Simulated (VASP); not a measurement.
# NbB2 (P6/mmm) in VASP: single point with r2SCAN

Aim: the single point of NbB2 with r2SCAN.

All numbers are computed with VASP 6.6.1; they aren't measurements. Logs are shortened: lines on timing, memory, paths and dates and some standing lists are left out, and cuts for length are marked.

**1. The cell of the first run**

It takes space group P6/mmm (No. 191, hexagonal). Conventional cell: a = 3.086 Å, b = 3.086 Å, c = 3.306 Å, α = 90.00°, β = 90.00°, γ = 120.00°. Within 3.4 Å of Nb (site symmetry 6/mmm) lie 12 B at 2.43 Å and 8 Nb at 3.09 to 3.31 Å. B (site symmetry -6m2) has 3 B at 1.78 Å and 6 Nb at 2.43 Å within 2.5 Å.

**2. Single point, r2SCAN**

Contents of POSCAR:

```
NbB2
1.0
    3.0860000000      0.0000000000      0.0000000000
   -1.5430000000      2.6725543961      0.0000000000
    0.0000000000      0.0000000000      3.3060000000
Nb B
1 2
Direct
    0.0000000000      0.0000000000      0.0000000000
    0.3333333333      0.6666666667      0.5000000000
    0.6666666667      0.3333333333      0.5000000000
```

Contents of INCAR.step1:

```
PREC = Accurate ; ENCUT = 550
ISMEAR = -1 ; SIGMA = 0.2
LREAL = False ; LASPH = True
NELM = 120 ; NBANDS = 16
GGA = PE ; ALGO = Normal
EDIFF = 1E-5 ; LWAVE = True
LCHARG = False ; GGA_COMPAT = False
```

Contents of INCAR.step2:

```
PREC = Accurate ; ENCUT = 550
EDIFF = 1E-6 ; ISMEAR = -1
SIGMA = 0.2 ; LREAL = False
LASPH = True ; NELM = 120
ALGO = Normal ; ISIF = 2
LWAVE = False ; LCHARG = True
METAGGA = R2SCAN ; LMIXTAU = True
LELF = True ; LVHAR = True
NBANDS = 16 ; ISTART = 1
GGA_COMPAT = False
```

Contents of KPOINTS:

```
Automatic mesh
0
Gamma
  12 12 10
```

Potentials or basis: VASP PAW PBE potentials, release 64 (Nb_sv, B).

Command:

```sh
$ cat potpaw_PBE.64/Nb_sv/POTCAR potpaw_PBE.64/B/POTCAR > POTCAR
$ cp INCAR.step1 INCAR
$ mpirun -np 1 vasp_std > vasp.out
$ cp INCAR.step2 INCAR
$ mpirun -np 1 vasp_std > vasp.out
```

OUTCAR:

```text
PREC = Accurate
   ENCUT = 550
   EDIFF = 1E-6
   ISMEAR = -1
   LREAL = False
   LASPH = True
   NELM = 120
   ISIF = 2
   METAGGA = R2SCAN
   ISTART = 1

 ion  position               nearest neighbor table
   1  0.000  0.000  0.000-   2 2.43   3 2.43   2 2.43   3 2.43   3 2.43   3 2.43   2 2.43   2 2.43
                             3 2.43   3 2.43   2 2.43   2 2.43
   2  0.333  0.667  0.500-   3 1.78   3 1.78   3 1.78   1 2.43   1 2.43   1 2.43   1 2.43   1 2.43
                             1 2.43
   3  0.667  0.333  0.500-   2 1.78   2 1.78   2 1.78   1 2.43   1 2.43   1 2.43   1 2.43   1 2.43
                             1 2.43

  LATTYP: Found a hexagonal cell.
 ALAT       =     3.0860000000
 C/A-ratio  =     1.0712896954

  Lattice vectors:

 A1 = (   3.0860000000,   0.0000000000,   0.0000000000)
 A2 = (  -1.5430000000,   2.6725543961,   0.0000000000)
 A3 = (   0.0000000000,   0.0000000000,   3.3060000000)

Analysis of symmetry for initial positions (statically):
=====================================================================
 Subroutine PRICEL returns:
 Original cell was already a primitive cell.

 Routine SETGRP: Setting up the symmetry group for a
 hexagonal supercell.

 Subroutine GETGRP returns: Found 24 space group operations
 (whereof 24 operations were pure point group operations)
 out of a pool of 24 trial point group operations.

The static configuration has the point symmetry D_6h.

Analysis of symmetry for dynamics (positions and initial velocities):
=====================================================================
 Subroutine PRICEL returns:
 Original cell was already a primitive cell.

 Routine SETGRP: Setting up the symmetry group for a
 hexagonal supercell.

 Subroutine GETGRP returns: Found 24 space group operations
 (whereof 24 operations were pure point group operations)
 out of a pool of 24 trial point group operations.

The dynamic configuration has the point symmetry D_6h.

 Subroutine INISYM returns: Found 24 space group operations
 (whereof 24 operations are pure point group operations),
 and found     1 'primitive' translations

----------------------------------------------------------------------------------------

                                     Primitive cell

  volume of cell :      27.2662

  direct lattice vectors                    reciprocal lattice vectors
     3.086000000  0.000000000  0.000000000     0.324044070  0.187086931  0.000000000
    -1.543000000  2.672554396  0.000000000     0.000000000  0.374173862  0.000000000
     0.000000000  0.000000000  3.306000000     0.000000000  0.000000000  0.302480339

  length of vectors
     3.086000000  3.086000000  3.306000000     0.374173862  0.374173862  0.302480339

  position of ions in fractional coordinates (direct lattice)
     0.000000000  0.000000000  0.000000000
     0.333333333  0.666666667  0.500000000
     0.666666667  0.333333333  0.500000000

  ion indices of the primitive-cell ions
   primitive index   ion index
                 1           1
                 2           2
                 3           3

----------------------------------------------------------------------------------------

 KPOINTS: Automatic mesh

Automatic generation of k-mesh.
 Grid dimensions read from file:
 generate k-points for:   12   12   10

 Generating k-lattice:

  Cartesian coordinates                     Fractional coordinates (reciprocal lattice)
     0.027003672  0.015590578  0.000000000     0.083333333  0.000000000  0.000000000
     0.000000000  0.031181155  0.000000000     0.000000000  0.083333333  0.000000000
     0.000000000  0.000000000  0.030248034     0.000000000  0.000000000  0.100000000

  Length of vectors
     0.031181155  0.031181155  0.030248034

  Shift w.r.t. Gamma in fractional coordinates (k-lattice)
     0.000000000  0.000000000  0.000000000

 Subroutine IBZKPT returns following result:
 ===========================================

 Found    114 irreducible k-points:

 Following reciprocal coordinates:
            Coordinates               Weight
  0.000000  0.000000  0.000000      1.000000
  0.083333 -0.000000  0.000000      6.000000
  0.166667 -0.000000  0.000000      6.000000
  0.250000 -0.000000  0.000000      6.000000
  0.333333 -0.000000  0.000000      6.000000
  0.416667 -0.000000  0.000000      6.000000
[... 16 lines left out ...]
  0.250000 -0.000000  0.100000     12.000000
  0.333333 -0.000000  0.100000     12.000000
 [... further k-points ...]
   k-points           NKPTS =    114   k-points in BZ     NKDIM =    114   number of bands    NBANDS=     16
   number of dos      NEDOS =    301   number of ions     NIONS =      3
   total plane-waves  NPLWV =  16128
   dimension x,y,z NGX =    24 NGY =   24 NGZ =   28
   dimension x,y,z NGXF=    48 NGYF=   48 NGZF=   56
   ions per type =               1   2
   NGX,Y,Z   is equivalent  to a cutoff of  12.93, 12.93, 14.08 a.u.
   NGXF,Y,Z  is equivalent  to a cutoff of  25.86, 25.86, 28.16 a.u.
 SYSTEM =  unknown system
   PREC   = accura    normal or accurate (medium, high low for compatibility)
   ISTART =      1    job   : 0-new  1-cont  2-samecut
   ICHARG =      0    charge: 1-file 2-atom 10-const
   ISPIN  =      1    spin polarized calculation?
   LNONCOLLINEAR =      F non collinear calculations
   LSORBIT =      F    spin-orbit coupling
   LASPH  =      T    aspherical Exc in radial PAW
   ENCUT  =  550.0 eV  40.42 Ry    6.36 a.u.   5.90  5.90  6.32*2*pi/ulx,y,z
   NELM   =    120;   NELMIN=  2; NELMDL=  0     # of ELM steps
   EDIFF  = 0.1E-05   stopping-criterion for ELM
   LREAL  =      F    real-space projection
   EDIFFG = 0.1E-04   stopping-criterion for IOM
   NSW    =      0    number of steps for IOM
   IBRION =     -1    ionic relax: 0-MD 1-quasi-New 2-CG
   NFREE  =      0    steps in history (QN), initial steepest desc. (CG)
   ISIF   =      2    stress and relaxation
   ISYM   =      2    0-nonsym 1-usesym 2-fastsym
   POTIM  = 0.5000    time-step for ionic-motion
   TEBEG  =    0.0;   TEEND  =   0.0 temperature during run
   PSTRESS=    0.0 pullay stress
   NELECT =      19.0000    total number of electrons
   NUPDOWN=      -1.0000    fix difference up-down
   EMIN   =  10.00;   EMAX   =-10.00  energy-range for DOS
   EFERMI =   0.00;   METHOD = LEGACY
   ISMEAR =    -1;   SIGMA  =   0.20  broadening in eV -4-tet -1-fermi 0-gaus
   EFERMI_NEDOS =   21; number of points for ismear=-14 and -15
   IALGO  =     38    algorithm
   IMIX   =      4    mixing-type and parameters
     AMIX     =   0.40;   BMIX     =  1.00
     AMIX_MAG =   1.60;   BMIX_MAG =  1.00
  volume/ion in A,a.u.               =       9.09        61.33
  Fermi-wavevector in a.u.,A,eV,Ry     =   1.451390  2.742730 28.661138  2.106534
  Thomas-Fermi vector in A             =   2.568893
   LORBIT       =      0    0 simple, 1 ext, 2 COOP (PROOUT), +10 PAW based schemes
   METAGGA = R2SCAN    functional components
   LHFCALC =     F    Hartree Fock is set to
   AEXX    =    0.0000 exact exchange contribution
   IVDW    =     0    specifies the selected vdW correction
   LEPSILON=     F    determine dielectric tensor
   LRPA    =     F    only Hartree local field effects (RPA)
 non-spin polarized calculation
  energy-cutoff  :      550.00
  volume of cell :       27.27
 maximum number of plane-waves:       816
 NGX is ok and might be reduce to    24
   NGX = 11   NGY = 11   NGZ = 13

 number of electron      19.0000002 magnetization

 Free energy of the ion-electron system (eV)
  ---------------------------------------------------
  ext. energy  EPLUGINS =         0.00000000
  ---------------------------------------------------
  free energy    TOTEN  =       -41.85327667 eV

  energy without entropy =      -41.73401742  energy(sigma->0) =      -41.79364705

 E-fermi :  12.8410     XC(G=0): -14.2517

 val. band max:       12.7462763328   @ k =   0.1667  -0.0000   0.3000
 cond. band min:      12.8498234391   @ k =   0.2500   0.1667   0.0000
 fundamental gap:      0.1035471063
 Fermi energy:        12.8409823548

 k-point     1 :       0.0000    0.0000    0.0000
  band No.  band energies     occupation
      1     -44.8164      2.00000
      2     -20.2935      2.00000
      3     -19.8061      2.00000
      4     -19.8061      2.00000
      5      -2.5091      2.00000
      6       8.2642      2.00000
[... 8 lines left out ...]
     15      17.3431      0.00000
     16      17.3559      0.00000

 k-point     2 :       0.0833   -0.0000    0.0000
  band No.  band energies     occupation
      1     -44.8095      2.00000
      2     -20.2837      2.00000
      3     -19.8652      2.00000
      4     -19.8191      2.00000
      5      -2.3557      2.00000
      6       7.8633      2.00000
[... 8 lines left out ...]
     15      18.1152      0.00000
     16      18.4373      0.00000

 k-point     3 :       0.1667   -0.0000    0.0000
  band No.  band energies     occupation
      1     -44.7907      2.00000
      2     -20.2568      2.00000
      3     -20.0242      2.00000
      4     -19.8546      2.00000
      5      -1.9116      2.00000
      6       6.8924      2.00000
[... 8 lines left out ...]
     15      19.5277      0.00000
     16      19.6769      0.00000

 k-point     4 :       0.2500   -0.0000    0.0000
  band No.  band energies     occupation
      1     -44.7649      2.00000
      2     -20.2354      2.00000
      3     -20.2198      2.00000
      4     -19.9027      2.00000
      5      -1.2183      2.00000
      6       5.6911      2.00000
[... 8 lines left out ...]
     15      19.5111      0.00000
     16      21.5830      0.00000
[... 324 lines left out ...]
 k-point    22 :       0.1667   -0.0000    0.1000
  band No.  band energies     occupation
      1     -44.7883      2.00000
      2     -20.2954      2.00000
      3     -20.0198      2.00000
      4     -19.8512      2.00000
      5      -1.7620      2.00000
      6       6.9163      2.00000
[... 8 lines left out ...]
     15      19.3029      0.00000
     16      20.2896      0.00000

 k-point    23 :       0.2500   -0.0000    0.1000
  band No.  band energies     occupation
      1     -44.7625      2.00000
      2     -20.2596      2.00000
      3     -20.2274      2.00000
      4     -19.8989      2.00000
      5      -1.0946      2.00000
      6       5.6560      2.00000
[... 8 lines left out ...]
     15      19.9569      0.00000
     16      21.7922      0.00000

 k-point    24 :       0.3333   -0.0000    0.1000
  band No.  band energies     occupation
      1     -44.7366      2.00000
      2     -20.4348      2.00000
      3     -20.2175      2.00000
      4     -19.9462      2.00000
      5      -0.2373      2.00000
      6       4.3607      2.00000
[... 8 lines left out ...]
     15      19.9372      0.00000
     16      23.1656      0.00000

 [... further k-points ...]

------------------------ aborting loop because EDIFF is reached ----------------------------------------

  FORCE on cell =-STRESS in cart. coord.  units (eV):
  Direction    XX          YY          ZZ          XY          YZ          ZX
  --------------------------------------------------------------------------------------
  -------------------------------------------------------------------------------------
  Total        0.8502779      0.8502779      0.8641607      0.0000000     -0.0000000      0.0000000
  in kB       49.9627293     49.9627293     50.7784894      0.0000000     -0.0000000      0.0000000
  external PRESSURE =      50.2346493 kB  Pullay stress =       0.0000000 kB

 VOLUME and BASIS-vectors are now :
 -----------------------------------------------------------------------------
  energy-cutoff  :      550.00
  volume of cell :       27.27
      direct lattice vectors                 reciprocal lattice vectors
     3.086000000  0.000000000  0.000000000     0.324044070  0.187086931  0.000000000
    -1.543000000  2.672554396  0.000000000     0.000000000  0.374173862  0.000000000
     0.000000000  0.000000000  3.306000000     0.000000000  0.000000000  0.302480339

 POSITION                                       TOTAL-FORCE (eV/Angst)
 -----------------------------------------------------------------------------------
      0.00000      0.00000      0.00000         0.000000      0.000000      0.000000
     -0.00000      1.78170      1.65300         0.000000     -0.000000      0.000000
      1.54300      0.89085      1.65300        -0.000000      0.000000     -0.000000
 -----------------------------------------------------------------------------------
    total drift:                               -0.000000      0.000000     -0.000000

  FREE ENERGIE OF THE ION-ELECTRON SYSTEM (eV)
  ---------------------------------------------------
  free  energy   TOTEN  =       -41.8532766733 eV

  energy  without entropy=      -41.7340174179  energy(sigma->0) =      -41.79364705
```

Wall time 69 s (1 thread of Intel Xeon 6975P-C (Granite Rapids), shared host); peak memory 0.19 GiB.

Results:

```yaml
Free_energy: -41.8533 eV
Pressure: 5.0 GPa
Band_gap_on_the_k_mesh: zero (an odd number of electrons rules out a gap without spin polarisation)
```

Levels at points of the mesh, in eV from the Fermi level:
```
           k point  band 7  band 8  band 9  band 10  band 11  band 12
(0.00, 0.00, 0.00)   -4.58   -4.50   -3.45     1.36     1.36     3.38
(0.50, 0.00, 0.00)   -5.59   -4.71   -4.54     0.36     1.80     2.76
(0.00, 0.00, 0.50)   -2.09   -2.09   -1.86    -1.86    -1.22    -1.22
(0.50, 0.00, 0.50)   -6.66   -6.20   -3.72     2.33     3.14     3.70
```

Caveat: the cell stands under pressure; the PAW data sets were made with another functional, which shifts forces and pressure a little.

The gap in the log of VASP goes by the Fermi energy; the results here count the filled bands.